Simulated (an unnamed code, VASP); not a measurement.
## Te2Pt in two plane-wave programs

Aim: how closely do two programs agree when they are given the same cell, functional and k mesh? The cell is taken from a series of runs on this material, whose earlier steps may have relaxed, scaled, displaced or heated it; both programs get it as it stands.

Calculated with the unnamed code; plane waves, with VASP 6.6.1 beside it; BLYP with D3(BJ).

## Step 1: The structure

The structure is trigonal, space group P-3m1 (No. 164). Conventional cell: a = 4.026 Å, b = 4.026 Å, c = 5.221 Å, α = 90.00°, β = 90.00°, γ = 120.00°. Nearest to Te lie 3 Pt at 2.68 Å. Pt has 6 Te at 2.68 Å nearest. Farther neighbours and most contacts between anions are not listed.

As a file:

```xyz
3
Lattice="4.0259 0.0000 0.0000 -2.0130 3.4865 0.0000 0.0000 0.0000 5.2209" Properties=species:S:1:pos:R:3 pbc="T T T"
Te    0.0000    2.3244    1.3261
Te    2.0130    1.1622    3.8948
Pt    0.0000    0.0000    0.0000
```

## Step 2: VASP: relaxation of cell and atoms, BLYP with D3(BJ)

The relaxed volume is the usual yardstick between codes: in a stiff, nearly cubic crystal its relative difference is about their pressure difference at one cell divided by the bulk modulus.

Lines of VASP's logs that name or quote its potential files are left out.

File INCAR:

```
SYSTEM = Te2Pt
PREC = Accurate
ENCUT = 500
EDIFF = 1E-07
NELM = 120
ISMEAR = 0
SIGMA = 0.1
LREAL = .FALSE.
ALGO = Normal
GGA = B5
ALDAX = 1
AGGAX = 1
AGGAC = 1
ALDAC = 0
IVDW = 12
VDW_S6 = 1
VDW_S8 = 2.6996
VDW_A1 = 0.4298
VDW_A2 = 4.2359
NBANDS = 17
LASPH = .TRUE.
LORBIT = 11
LWAVE = .FALSE.
LCHARG = .FALSE.
ISIF = 3
IBRION = 2
NSW = 80
EDIFFG = -0.005
GGA_COMPAT = .FALSE.
NELMIN = 4
KPAR = 2
```

File POSCAR:

```
Te2Pt
1.0
    4.0259000000      0.0000000000      0.0000000000
   -2.0129500000      3.4865320000      0.0000000000
    0.0000000000      0.0000000000      5.2209000000
Te Pt
2 1
Direct
    0.3333332377      0.6666664755      0.2540000766
    0.6666666189      0.3333332377      0.7459999234
    0.0000000000      0.0000000000      0.0000000000
```

File KPOINTS:

```
Automatic mesh
0
Gamma
12 12 8
0 0 0
```

The projector-augmented-wave data sets are Te and Pt (PBE family, release 64).

Launch:

```console
mpirun -np 2 vasp_std
```

Numbers of over 12 decimals in the logs are rounded to 6 here.

What it wrote:

```text
[banner, memory and clock lines left out]
running    2 mpi-ranks, on    1 nodes
 distrk:  each k-point on    1 cores,    2 groups
 distr:  one band on    1 cores,    1 groups

 POSCAR found type information on POSCAR TePt
 POSCAR found :  2 types and       3 ions
|                                                                             |
|               ----> ADVICE to this user running VASP <----                  |
|                                                                             |
|     You enforced a specific xc type in the INCAR file but a different       |
|     [... a line on the potential file left out ...]
|     I HOPE YOU KNOW WHAT YOU ARE DOING!                                     |
|                                                                             |

 LDA part: xc-table for (Slater(with rela. corr.)+VWN5), standard interpolation
 POSCAR, INCAR and KPOINTS ok, starting setup
 FFT: planning ... GRIDC
 FFT: planning ... GRID_SOFT
 FFT: planning ... GRID
 WAVECAR not read
 entering main loop
       N       E                     dE             d eps       ncg     rms          rms(c)
DAV:   1     0.107706066590E+03    0.10771E+03   -0.92093E+03  4478   0.107E+03
DAV:   2    -0.684769066151E+01   -0.11455E+03   -0.11137E+03  5663   0.198E+02
DAV:   3    -0.112077004673E+02   -0.43600E+01   -0.43163E+01  5389   0.401E+01
DAV:   4    -0.112655315826E+02   -0.57831E-01   -0.57816E-01  6254   0.495E+00
DAV:   5    -0.112663738330E+02   -0.84225E-03   -0.84223E-03  5667   0.490E-01    0.131E+01
DAV:   6    -0.109681162567E+02    0.29826E+00   -0.26314E+00  4614   0.141E+01    0.873E+00
DAV:   7    -0.108536599239E+02    0.11446E+00   -0.59604E-01  4572   0.742E+00    0.393E+00
DAV:   8    -0.108346053669E+02    0.19055E-01   -0.53523E-02  4979   0.198E+00    0.826E-01
DAV:   9    -0.108330386587E+02    0.15667E-02   -0.10174E-02  4937   0.906E-01    0.205E-01
DAV:  10    -0.108332635586E+02   -0.22490E-03   -0.99644E-04  5275   0.212E-01    0.988E-02
DAV:  11    -0.108332841498E+02   -0.20591E-04   -0.56443E-05  5551   0.628E-02    0.793E-02
DAV:  12    -0.108332768531E+02    0.72967E-05   -0.86303E-06  4944   0.268E-02    0.298E-02
DAV:  13    -0.108332757470E+02    0.11061E-05   -0.71573E-06  4956   0.204E-02    0.365E-03
DAV:  14    -0.108332758146E+02   -0.67635E-07   -0.43237E-07  5126   0.450E-03
   1 F= -.14747513E+02 E0= -.14744694E+02  d E =-.147475E+02
[... from here on, the cycles between the ionic steps are left out ...]
   2 F= -.14700564E+02 E0= -.14696986E+02  d E =0.469485E-01
   7 F= -.14851493E+02 E0= -.14848099E+02  d E =-.350885E-01
   8 F= -.14853565E+02 E0= -.14850120E+02  d E =-.207291E-02
   9 F= -.14853605E+02 E0= -.14850170E+02  d E =-.211198E-02
  10 F= -.14854841E+02 E0= -.14851326E+02  d E =-.123653E-02
  11 F= -.14854895E+02 E0= -.14851394E+02  d E =-.129053E-02
  12 F= -.14854895E+02 E0= -.14851395E+02  d E =-.128993E-02
  13 F= -.14854978E+02 E0= -.14851482E+02  d E =-.832664E-04
  14 F= -.14854997E+02 E0= -.14851503E+02  d E =-.102789E-03
  15 F= -.14854998E+02 E0= -.14851504E+02  d E =-.103856E-03
  16 F= -.14854990E+02 E0= -.14851502E+02  d E =0.827339E-05
 trial-energy change:    0.000008  1 .order    0.000011   -0.000059    0.000080
 step:   0.5277(harm=  0.4963)  dis= 0.00061  next Energy=   -14.855012 (dE=-0.135E-04)
 bond charge predicted
       N       E                     dE             d eps       ncg     rms          rms(c)
DAV:   1    -0.109399195966E+02   -0.23299E-02   -0.14538E-03  4577   0.280E-01    0.515E-02
DAV:   2    -0.109398773661E+02    0.42231E-04   -0.38502E-04  4851   0.178E-01    0.339E-02
DAV:   3    -0.109398610623E+02    0.16304E-04   -0.47880E-05  4614   0.659E-02    0.143E-02
DAV:   4    -0.109398585719E+02    0.24904E-05   -0.65877E-06  4968   0.132E-02    0.624E-03
DAV:   5    -0.109398578501E+02    0.72185E-06   -0.12574E-06  5217   0.754E-03    0.657E-03
DAV:   6    -0.109398577562E+02    0.93906E-07   -0.85817E-08  2422   0.252E-03
  17 F= -.14855012E+02 E0= -.14851520E+02  d E =-.134888E-04
 curvature:  -0.36 expect dE=-0.129E-05 dE for cont linesearch -0.135E-06
 trial: gam= 0.00000 g(F)=  0.926E-08 g(S)=  0.356E-05 ort =-0.522E-05 (trialstep = 0.105E+01)
 search vector abs. value=  0.357E-05
 reached required accuracy - stopping structural energy minimisation
```

OUTCAR, selected parts (step 2):

```text
ion  position               nearest neighbor table
   1  0.333  0.667  0.254-   3 2.68   3 2.68   3 2.68   2 3.46   2 3.46   2 3.46   2 3.53   2 3.53
                             2 3.53
   2  0.667  0.333  0.746-   3 2.68   3 2.68   3 2.68   1 3.46   1 3.46   1 3.46   1 3.53   1 3.53
                             1 3.53
   3  0.000  0.000  0.000-   1 2.68   2 2.68   2 2.68   1 2.68   1 2.68   2 2.68

  LATTYP: Found a hexagonal cell.
 ALAT       =     4.0259000000
 C/A-ratio  =     1.2968280385

 Subroutine GETGRP returns: Found 12 space group operations
 (whereof 12 operations were pure point group operations)

The static configuration has the point symmetry D_3d.

 Found    131 irreducible k-points:

   k-points           NKPTS =    131   k-points in BZ     NKDIM =    131   number of bands    NBANDS=     17

   dimension x,y,z NGX =    30 NGY =   30 NGZ =   40
   dimension x,y,z NGXF=    60 NGYF=   60 NGZF=   80

   ENCUT  =  500.0 eV  36.75 Ry    6.06 a.u.   7.34  7.34  9.52*2*pi/ulx,y,z

   NELECT =      22.0000    total number of electrons

 k-points in reciprocal lattice and weights: Automatic mesh
   0.00000000  0.00000000  0.00000000       0.001
   0.08333333  0.00000000  0.00000000       0.005
   0.16666667  0.00000000  0.00000000       0.005
   0.25000000 -0.00000000  0.00000000       0.005
   0.33333333  0.00000000  0.00000000       0.005
   0.41666667  0.00000000  0.00000000       0.005
   0.50000000 -0.00000000  0.00000000       0.003
   0.08333333  0.08333333  0.00000000       0.005
   0.16666667  0.08333333  0.00000000       0.010
[...]
0.33333333  0.25000000  0.50000000       0.010
   0.33333333  0.33333333  0.50000000       0.002

 Edisp (eV)   -3.91740

 average (electrostatic) potential at core
       1 -86.3854       2 -86.3854       3 -65.9067

 E-fermi :   9.1015

 k-point     1 :       0.0000    0.0000    0.0000
  band No.  band energies     occupation
    ...
      6       5.5569      2.00000
      7       5.5569      2.00000
      8       6.4880      2.00000
      9       8.6610      2.00000
     10       8.6610      2.00000
     11       9.7807      0.00000
     12       9.7807      0.00000
     13      10.5780      0.00000
     14      12.1266      0.00000
     15      13.2568      0.00000
    ...

 k-point     2 :       0.0833    0.0000    0.0000
  band No.  band energies     occupation
    ...
      6       5.4968      2.00000
      7       5.5230      2.00000
      8       6.4025      2.00000
      9       8.0860      2.00000
     10       8.3671      2.00000
     11       9.3529      0.00038
     12      10.0532      0.00000
     13      10.9868      0.00000
     14      12.4958      0.00000
     15      13.6160      0.00000
    ...

 k-point     3 :       0.1667    0.0000    0.0000
  band No.  band energies     occupation
    ...
      7       5.4400      2.00000
      8       6.1139      2.00000
      9       7.2796      2.00000
     10       7.8215      2.00000
     11       8.6876      2.00000
     12      10.5321      0.00000
     13      11.1131      0.00000
     14      13.2628      0.00000
     15      13.8506      0.00000
     16      15.4966      0.00000
    ...

 Edisp (eV)   -3.91515

  Total       0.00180     0.00180     0.01466     0.00000    -0.00000     0.00000
  in kB       0.03933     0.03933     0.31943     0.00000    -0.00000     0.00000
  external pressure =        0.13 kB  Pullay stress =        0.00 kB

  energy-cutoff  :      500.00
  volume of cell :       73.51
      direct lattice vectors                 reciprocal lattice vectors
     4.067458160  0.000000000 -0.000000000     0.245853789  0.141943738  0.000000000
    -2.033729080  3.522522432  0.000000000    -0.000000000  0.283887475  0.000000000
     0.000000000 -0.000000000  5.130606214     0.000000000 -0.000000000  0.194908741

 POSITION                                       TOTAL-FORCE (eV/Angst)
 -----------------------------------------------------------------------------------
     -0.00000      2.34835      1.39216        -0.000000      0.000000     -0.000310
      2.03373      1.17417      3.73845         0.000000     -0.000000      0.000310
      0.00000      0.00000      0.00000        -0.000000     -0.000000      0.000000
 -----------------------------------------------------------------------------------
    total drift:                                0.000000      0.000259     -0.000000

  FREE ENERGIE OF THE ION-ELECTRON SYSTEM (eV)
  ---------------------------------------------------
  free  energy   TOTEN  =       -14.8550118498 eV

  energy  without entropy=      -14.8480289172  energy(sigma->0) =      -14.85152038

 reached required accuracy - stopping structural energy minimisation

 total charge
# of ion       s       p       d       tot
------------------------------------------
    1        1.417   1.882   0.068   3.367
    2        1.417   1.882   0.068   3.367
    3        0.666   0.569   8.121   9.356
--------------------------------------------------
tot          3.499   4.334   8.258  16.091

[... 3 further parts left out ...]
```

[end of part 1 of 2]

[Lines on the potential files, build, host, timing and source positions are cut from VASP's logs without a mark.]

[Logs are printed without paths, hosts, clocks, repeated set-up lines and the standing remarks that a program may print on its own settings, such as how far it seeks lower states.]

[Hosts, paths, dates, database ids (printed as entryN), source tags and the programs' standing remarks are cut or masked in the printed files.]

[VASP runs that did not converge can be left out without a line of their own.]
